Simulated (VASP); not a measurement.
## CaC2: accuracy against cost in the SCF threshold and smearing

Aim: find what the SCF threshold and smearing change for CaC2, and what they cost. The atoms are off their equilibrium sites, so that forces can be compared too. The series runs use LDA. The SCF threshold tried: EDIFF = 0.01; EDIFF = 0.001; EDIFF = 1E-04; EDIFF = 1E-05; EDIFF = 1E-06; EDIFF = 1E-08. The smearing tried: ISMEAR = -1, SIGMA = 0.01; ISMEAR = -1, SIGMA = 0.05; ISMEAR = -1, SIGMA = 0.1; ISMEAR = -1, SIGMA = 0.2; ISMEAR = -1, SIGMA = 0.5; ISMEAR = 1, SIGMA = 0.01; ISMEAR = 1, SIGMA = 0.05; ISMEAR = 1, SIGMA = 0.1; ISMEAR = 1, SIGMA = 0.2; ISMEAR = 1, SIGMA = 0.5; ISMEAR = -5. The atoms of the start are displaced at random from the sites of a I4/mmm cell.

Main program and level: VASP 6.6.1; LDA; plane waves and PAW (Ca_sv, C).

### 1. The starting structure

The structure is triclinic, space group P1 (No. 1). Conventional cell: a = 3.869 Å, b = 3.869 Å, c = 4.211 Å, α = 117.34°, β = 117.34°, γ = 90.00°. Ca has 10 C at 2.57 to 2.84 Å nearest. C has 1 C at 1.25 Å and 5 Ca at 2.58 to 2.84 Å nearest. Nearest to C lie 1 C at 1.25 Å and 5 Ca at 2.57 to 2.83 Å. Farther neighbours are not listed.

### 2. SCF threshold: EDIFF = 0.01

EDIFF stops the electronic loop; forces need it tighter than energies do. LDA, the lowest rung, knows the local density alone.

The input, INCAR:

```
SYSTEM = CaC2
PREC = Accurate
ENCUT = 520
EDIFF = 0.01
NELM = 100
ISMEAR = -1
SIGMA = 0.05
LREAL = .FALSE.
ALGO = Normal
GGA = CA
NBANDS = 15
LORBIT = 11
LWAVE = .FALSE.
LCHARG = .FALSE.
KPAR = 4
ISIF = 2
```

The input, POSCAR:

```
CaC2
1.0
   -1.9342985994      1.9342985994      3.2021112425
    1.9342985994     -1.9342985994      3.2021112425
    1.9342985994      1.9342985994     -3.2021112425
Ca C
1 2
Direct
    0.0083370000      0.0167710000      0.0104380000
    0.6028760000      0.6029720000     -0.0024080000
    0.4087620000      0.4100270000      0.0013410000
```

The input, KPOINTS:

```
Automatic mesh
0
Gamma
8 8 10
0 0 0
```

Potentials, in the order of the species: Ca_sv and C (PBE family, release 64).

On the command line:

```
$ mpirun -np 4 vasp_std
```

What it wrote:

```text
[banner, memory and clock lines left out]
running    4 mpi-ranks, on    1 nodes
 distrk:  each k-point on    1 cores,    4 groups
 distr:  one band on    1 cores,    1 groups

 POSCAR found type information on POSCAR CaC
 POSCAR found :  2 types and       3 ions
|                                                                             |
|               ----> ADVICE to this user running VASP <----                  |
|                                                                             |
|     You enforced a specific xc type in the INCAR file but a different       |
|     [... a line on the potential file left out ...]
|     I HOPE YOU KNOW WHAT YOU ARE DOING!                                     |
|                                                                             |

 LDA part: xc-table for (Slater(with rela. corr.)+CA(PZ))
 , standard interpolation
|                                                                             |
|           W    W    AA    RRRRR   N    N  II  N    N   GGGG   !!!           |
|           W    W   A  A   R    R  NN   N  II  NN   N  G    G  !!!           |
|           W    W  A    A  R    R  N N  N  II  N N  N  G       !!!           |
|           W WW W  AAAAAA  RRRRR   N  N N  II  N  N N  G  GGG   !            |
|           WW  WW  A    A  R   R   N   NN  II  N   NN  G    G                |
|           W    W  A    A  R    R  N    N  II  N    N   GGGG   !!!           |
|                                                                             |
|     Your reciprocal lattice and k-lattice belong to different lattice       |
|     classes:                                                                |
|                                                                             |
|        The reciprocal lattice is body-centered tetragonal,                  |
|        whereas your k-lattice is base-centered monoclinic.                  |
|                                                                             |
|     Results are often still useful ...                                      |
|                                                                             |

 POSCAR, INCAR and KPOINTS ok, starting setup
 FFT: planning ... GRIDC
 FFT: planning ... GRID_SOFT
 FFT: planning ... GRID
 WAVECAR not read
 entering main loop
       N       E                     dE             d eps       ncg     rms          rms(c)
DAV:   1     0.115378973102E+03    0.11538E+03   -0.88739E+03  9720   0.113E+03
DAV:   2    -0.184044432912E+02   -0.13378E+03   -0.12843E+03 11947   0.283E+02
DAV:   3    -0.246079974752E+02   -0.62036E+01   -0.61766E+01 13135   0.596E+01
DAV:   4    -0.248877867839E+02   -0.27979E+00   -0.27968E+00 16151   0.108E+01
DAV:   5    -0.248895826964E+02   -0.17959E-02   -0.17957E-02 12035   0.920E-01    0.901E+00
DAV:   6    -0.224265876751E+02    0.24630E+01   -0.56278E+00 11582   0.131E+01    0.421E+00
DAV:   7    -0.222363086081E+02    0.19028E+00   -0.14457E+00 15215   0.636E+00    0.168E+00
DAV:   8    -0.222282614123E+02    0.80472E-02   -0.21760E-01 12009   0.296E+00    0.493E-01
DAV:   9    -0.222193204111E+02    0.89410E-02   -0.34094E-02 11877   0.114E+00
   1 F= -.22219320E+02 E0= -.22219320E+02  d E =-.125126E-06
```

Wall time 14 s (4 MPI ranks of Intel Xeon 6975P-C (Granite Rapids), shared host); peak memory 1.3 GiB.

Lines that name or quote the potential files are left out of all logs, and their timing lines are given in words.

OUTCAR, selected parts (step 2):

```text
ion  position               nearest neighbor table
   1  0.008  0.017  0.010-   3 2.57   2 2.58
   2  0.603  0.603  0.998-   3 1.25   1 2.58
   3  0.409  0.410  0.001-   2 1.25   1 2.57

  LATTYP: Found a body centered tetragonal cell.
 ALAT       =     3.8685971988
 C/A-ratio  =     1.6554379161

 Subroutine GETGRP returns: Found  1 space group operations
 (whereof  1 operations were pure point group operations)

The static configuration has the point symmetry C_1 .

 Found    324 irreducible k-points:

   k-points           NKPTS =    324   k-points in BZ     NKDIM =    324   number of bands    NBANDS=     15

   dimension x,y,z NGX =    32 NGY =   32 NGZ =   32
   dimension x,y,z NGXF=    64 NGYF=   64 NGZF=   64

   ENCUT  =  520.0 eV  38.22 Ry    6.18 a.u.   7.83  7.83  7.83*2*pi/ulx,y,z

   NELECT =      18.0000    total number of electrons

 k-points in reciprocal lattice and weights: Automatic mesh
   0.00000000  0.00000000  0.00000000       0.002
   0.12500000  0.00000000  0.00000000       0.003
   0.25000000  0.00000000  0.00000000       0.003
   0.37500000  0.00000000  0.00000000       0.003
   0.50000000  0.00000000  0.00000000       0.002
   0.00000000  0.12500000  0.00000000       0.003
   0.12500000  0.12500000  0.00000000       0.003
   0.25000000  0.12500000  0.00000000       0.003
   0.37500000  0.12500000  0.00000000       0.003
[...]
0.37500000  0.50000000  0.50000000       0.003
   0.50000000  0.50000000  0.50000000       0.002

 average (electrostatic) potential at core
       1 -46.0829       2 -51.1398       3 -51.1388

 E-fermi :   1.7932

 k-point     1 :       0.0000    0.0000    0.0000
  band No.  band energies     occupation
    ...
      5     -11.5640      2.00000
      6      -1.5537      2.00000
      7      -0.8757      2.00000
      8       0.1821      2.00000
      9       0.1828      2.00000
     10       4.3057      0.00000
     11       4.3110      0.00000
     12       5.3917      0.00000
     13       6.2742      0.00000
     14       6.9827      0.00000
    ...

 k-point     2 :       0.1250    0.0000    0.0000
  band No.  band energies     occupation
    ...
      5     -11.4974      2.00000
      6      -1.8986      2.00000
      7      -0.6681      2.00000
      8       0.0283      2.00000
      9       0.0537      2.00000
     10       4.4262      0.00000
     11       4.5405      0.00000
     12       5.5940      0.00000
     13       6.6160      0.00000
     14       7.2663      0.00000
    ...

 k-point     3 :       0.2500    0.0000    0.0000
  band No.  band energies     occupation
    ...
      5     -11.3343      2.00000
      6      -2.4298      2.00000
      7      -0.7445      2.00000
      8      -0.2851      2.00000
      9       0.0632      2.00000
     10       4.8270      0.00000
     11       5.1666      0.00000
     12       6.1603      0.00000
     13       7.4225      0.00000
     14       7.9711      0.00000
    ...

  Total       -1.1203729     -1.1169127     -1.1786607      0.0045805     -0.0152675     -0.0301722
  in kB      -37.4567198    -37.3410367    -39.4054179      0.1531369     -0.5104288     -1.0087266
  external PRESSURE =     -38.0677248 kB  Pullay stress =       0.0000000 kB

  energy-cutoff  :      520.00
  volume of cell :       47.92
      direct lattice vectors                 reciprocal lattice vectors
    -1.934298599  1.934298599  3.202111243     0.000000000  0.258491631  0.156146980
     1.934298599 -1.934298599  3.202111243     0.258491631  0.000000000  0.156146980
     1.934298599  1.934298599 -3.202111243     0.258491631  0.258491631  0.000000000

 POSITION                                       TOTAL-FORCE (eV/Angst)
 -----------------------------------------------------------------------------------
      0.03650      0.00388      0.04697        -0.088143     -0.015319     -0.025981
      1.92983      1.92946      0.66686         0.059297      0.015601      0.420290
      0.00504      0.00015      2.61756         0.028847     -0.000283     -0.394309
 -----------------------------------------------------------------------------------
    total drift:                               -0.000713     -0.000080      0.001092

  FREE ENERGIE OF THE ION-ELECTRON SYSTEM (eV)
  ---------------------------------------------------
  free  energy   TOTEN  =       -22.2193204111 eV

  energy  without entropy=      -22.2193202860  energy(sigma->0) =      -22.21932035

 total charge
# of ion       s       p       d       tot
------------------------------------------
    1        2.027   5.854   0.216   8.097
    2        0.918   1.597   0.000   2.515
    3        0.919   1.597   0.000   2.516
--------------------------------------------------
tot          3.864   9.048   0.216  13.128

[... 3 further parts left out ...]
```

The gap is read on the k-mesh alone, so it is an upper bound where the band edges lie off the mesh. The PAW data sets were made with PBE, though LDA sets exist; this is a small mismatch.

Numbers from this step:

| Property | Result |
| --- | --- |
| electronic steps | 9 |
| electrons | 18 |
| bands | 15 |
| irreducible k points | 324 |
| symmetry operations | 1 |
| free energy (TOTEN) | -22.22 eV |
| Fermi energy | 1.793 eV |
| pressure | -3.807 GPa |
| metallic | no |
| valence top at k | 0.5, 0.5, 0.5 |
| conduction bottom at k | 0, 0, 0.5 |
| least direct gap at k | 0, 0, 0.5 |
| gap on the k-mesh | 1.184 eV |
| least direct gap on the k-mesh | 2.238 eV |

The series starts at -7.4064 eV an atom and -3.81 GPa, after 9 cycles in 14 s.

### 3. SCF threshold: EDIFF = 0.001

INCAR: that of step 2 with these lines changed.

```diff
@@ -3,3 +3,3 @@
 ENCUT = 520
-EDIFF = 0.01
+EDIFF = 0.001
 NELM = 100
```

POSCAR is that of step 2.

KPOINTS is that of step 2.

On the command line:

```
$ mpirun -np 4 vasp_std
```

What it wrote:

```text
[banner, memory and clock lines left out]
running    4 mpi-ranks, on    1 nodes
[...]
[... a notice as in an earlier step ...]

 LDA part: xc-table for (Slater(with rela. corr.)+CA(PZ))
 , standard interpolation
 [... a notice as in an earlier step ...]

 POSCAR, INCAR and KPOINTS ok, starting setup
[...]
entering main loop
       N       E                     dE             d eps       ncg     rms          rms(c)
[... 4 cycles as in an earlier step ...]
DAV:   5    -0.248896074224E+02   -0.18206E-02   -0.18205E-02 13075   0.920E-01    0.901E+00
DAV:   6    -0.224266289411E+02    0.24630E+01   -0.56252E+00 11582   0.131E+01    0.421E+00
DAV:   7    -0.222362921330E+02    0.19034E+00   -0.14461E+00 15215   0.636E+00    0.169E+00
DAV:   8    -0.222282894337E+02    0.80027E-02   -0.21824E-01 12009   0.297E+00    0.493E-01
DAV:   9    -0.222193224244E+02    0.89670E-02   -0.34172E-02 12122   0.114E+00    0.131E-01
DAV:  10    -0.222194733439E+02   -0.15092E-03   -0.25292E-03 12523   0.350E-01
   1 F= -.22219473E+02 E0= -.22219473E+02  d E =-.133922E-06
```

The job ended after 15 s (4 MPI ranks; peak memory 1.3 GiB).

Parts of OUTCAR (step 3):

```text
  Total       -1.1641691     -1.1604893     -1.0252683      0.0045598     -0.0158644     -0.0312392
  in kB      -38.9209301    -38.7979041    -34.2771463      0.1524436     -0.5303861     -1.0444019
  external PRESSURE =     -37.3319935 kB  Pullay stress =       0.0000000 kB

 POSITION                                       TOTAL-FORCE (eV/Angst)
 -----------------------------------------------------------------------------------
      0.03650      0.00388      0.04697        -0.088956     -0.015418     -0.025995
      1.92983      1.92946      0.66686         0.059168      0.015405      0.469895
      0.00504      0.00015      2.61756         0.029788      0.000013     -0.443900
 -----------------------------------------------------------------------------------
    total drift:                               -0.000207     -0.000002     -0.000088

  FREE ENERGIE OF THE ION-ELECTRON SYSTEM (eV)
  ---------------------------------------------------
  free  energy   TOTEN  =       -22.2194733439 eV

  energy  without entropy=      -22.2194732100  energy(sigma->0) =      -22.21947328

[... 2 parts as in an earlier step ...]

[... 1 further part left out ...]
[key lines of the parts left out:]
E-fermi :   1.8004
```

Against the run before the energy moves by -0.05 meV an atom and the pressure by +0.07 GPa, after 10 cycles in 15 s.

### 4. SCF threshold: EDIFF = 1E-04

INCAR: that of step 3 with these lines changed.

```diff
@@ -3,3 +3,3 @@
 ENCUT = 520
-EDIFF = 0.001
+EDIFF = 1E-04
 NELM = 100
```

POSCAR is that of step 3.

KPOINTS is that of step 3.

On the command line:

```
$ mpirun -np 4 vasp_std
```

What it wrote:

```text
[... set-up lines as in an earlier step ...]
 entering main loop
       N       E                     dE             d eps       ncg     rms          rms(c)
[... 9 cycles as in an earlier step ...]
DAV:  10    -0.222194796667E+02   -0.15724E-03   -0.25924E-03 14552   0.350E-01    0.587E-02
DAV:  11    -0.222195258418E+02   -0.46175E-04   -0.17966E-04 10898   0.937E-02
   1 F= -.22219526E+02 E0= -.22219526E+02  d E =-.139352E-06
```

It took 16 s on 4 MPI ranks; peak memory 1.3 GiB; 63 s of CPU time.

From OUTCAR (step 4):

```text
  Total       -1.1683729     -1.1646249     -0.9993787      0.0045091     -0.0160362     -0.0314585
  in kB      -39.0614728    -38.9361698    -33.4115958      0.1507487     -0.5361272     -1.0517325
  external PRESSURE =     -37.1364128 kB  Pullay stress =       0.0000000 kB

 POSITION                                       TOTAL-FORCE (eV/Angst)
 -----------------------------------------------------------------------------------
      0.03650      0.00388      0.04697        -0.088912     -0.015406     -0.026053
      1.92983      1.92946      0.66686         0.059026      0.015321      0.490415
      0.00504      0.00015      2.61756         0.029887      0.000085     -0.464362
 -----------------------------------------------------------------------------------
    total drift:                               -0.000173     -0.000009      0.000041

  FREE ENERGIE OF THE ION-ELECTRON SYSTEM (eV)
  ---------------------------------------------------
  free  energy   TOTEN  =       -22.2195258418 eV

  energy  without entropy=      -22.2195257024  energy(sigma->0) =      -22.21952577

[... 2 parts as in an earlier step ...]

[... 1 further part left out ...]
[key lines of the parts left out:]
E-fermi :   1.8049
```

Against the run before the energy moves by -0.02 meV an atom and the pressure by +0.02 GPa, after 11 cycles in 16 s.

### 5. SCF threshold: EDIFF = 1E-05

INCAR: that of step 4 with these lines changed.

```diff
@@ -3,3 +3,3 @@
 ENCUT = 520
-EDIFF = 1E-04
+EDIFF = 1E-05
 NELM = 100
```

POSCAR is that of step 4.

KPOINTS is that of step 4.

On the command line:

```
$ mpirun -np 4 vasp_std
```

What it wrote:

```text
[... set-up lines as in an earlier step ...]
 entering main loop
       N       E                     dE             d eps       ncg     rms          rms(c)
[... 10 cycles as in an earlier step ...]
DAV:  11    -0.222195279155E+02   -0.48249E-04   -0.20041E-04 14803   0.937E-02    0.381E-02
DAV:  12    -0.222195049798E+02    0.22936E-04   -0.62607E-05 12289   0.679E-02    0.131E-02
DAV:  13    -0.222195015929E+02    0.33870E-05   -0.28501E-05 11528   0.320E-02
   1 F= -.22219502E+02 E0= -.22219502E+02  d E =-.131310E-06
```

Wall time 19 s (4 MPI ranks); peak memory 1.3 GiB.

OUTCAR, selected parts (step 5):

```text
  Total       -1.1409769     -1.1372467     -1.0330269      0.0044165     -0.0157677     -0.0309604
  in kB      -38.1455597    -38.0208493    -34.5365371      0.1476542     -0.5271513     -1.0350791
  external PRESSURE =     -36.9009820 kB  Pullay stress =       0.0000000 kB

 POSITION                                       TOTAL-FORCE (eV/Angst)
 -----------------------------------------------------------------------------------
      0.03650      0.00388      0.04697        -0.089060     -0.015431     -0.025991
      1.92983      1.92946      0.66686         0.059307      0.015454      0.460568
      0.00504      0.00015      2.61756         0.029753     -0.000024     -0.434577
 -----------------------------------------------------------------------------------
    total drift:                                0.000007      0.000027     -0.000075

  FREE ENERGIE OF THE ION-ELECTRON SYSTEM (eV)
  ---------------------------------------------------
  free  energy   TOTEN  =       -22.2195015929 eV

  energy  without entropy=      -22.2195014616  energy(sigma->0) =      -22.21950153

[... 2 parts as in an earlier step ...]

[... 1 further part left out ...]
[key lines of the parts left out:]
E-fermi :   1.8014
```

Against the run before the energy moves by +0.01 meV an atom and the pressure by +0.02 GPa, after 13 cycles in 19 s.

### 6. SCF threshold: EDIFF = 1E-06

INCAR: that of step 5 with these lines changed.

```diff
@@ -3,3 +3,3 @@
 ENCUT = 520
-EDIFF = 1E-05
+EDIFF = 1E-06
 NELM = 100
```

POSCAR is that of step 5.

KPOINTS is that of step 5.

On the command line:

```
$ mpirun -np 4 vasp_std
```

What it wrote:

```text
[... set-up lines as in an earlier step ...]
 entering main loop
       N       E                     dE             d eps       ncg     rms          rms(c)
[... 11 cycles as in an earlier step ...]
DAV:  12    -0.222195049811E+02    0.22934E-04   -0.62619E-05 12305   0.679E-02    0.131E-02
DAV:  13    -0.222195016440E+02    0.33370E-05   -0.28979E-05 13567   0.320E-02    0.341E-03
DAV:  14    -0.222195016499E+02   -0.58324E-08   -0.15853E-06  9770   0.974E-03
   1 F= -.22219502E+02 E0= -.22219502E+02  d E =-.131674E-06
```

The job ended after 21 s (4 MPI ranks; peak memory 1.3 GiB; 79 s of CPU time).

From OUTCAR (step 6):

```text
  Total       -1.1421038     -1.1383759     -1.0323150      0.0044155     -0.0157731     -0.0309834
  in kB      -38.1832342    -38.0586031    -34.5127362      0.1476194     -0.5273323     -1.0358471
  external PRESSURE =     -36.9181912 kB  Pullay stress =       0.0000000 kB

 POSITION                                       TOTAL-FORCE (eV/Angst)
 -----------------------------------------------------------------------------------
      0.03650      0.00388      0.04697        -0.089063     -0.015431     -0.026044
      1.92983      1.92946      0.66686         0.059294      0.015444      0.462780
      0.00504      0.00015      2.61756         0.029769     -0.000013     -0.436736
 -----------------------------------------------------------------------------------
    total drift:                                0.000002      0.000028      0.000049

  FREE ENERGIE OF THE ION-ELECTRON SYSTEM (eV)
  ---------------------------------------------------
  free  energy   TOTEN  =       -22.2195016499 eV

  energy  without entropy=      -22.2195015182  energy(sigma->0) =      -22.21950158

[... 2 parts as in an earlier step ...]

[... 1 further part left out ...]
[key lines of the parts left out:]
E-fermi :   1.8016
```

Against the run before the energy stays within 0.01 meV an atom and the pressure within 0.01 GPa, after 14 cycles in 21 s.

(Continued in part 2 of 3.)

[Lines on the potential files, build, host, timing and source positions are cut from VASP's logs without a mark.]

[Logs are printed without paths, hosts, clocks, repeated set-up lines and the standing remarks that a program may print on its own settings, such as how far it seeks lower states.]

[Hosts, paths, dates, database ids (printed as entryN), source tags and the programs' standing remarks are cut or masked in the printed files.]

[A measured line is paired with the nearest computed mode of its activity, which favours agreement.]

[In band tables of VASP the shares of atoms and orbitals are scaled to a sum of 1 inside the atoms' spheres.]
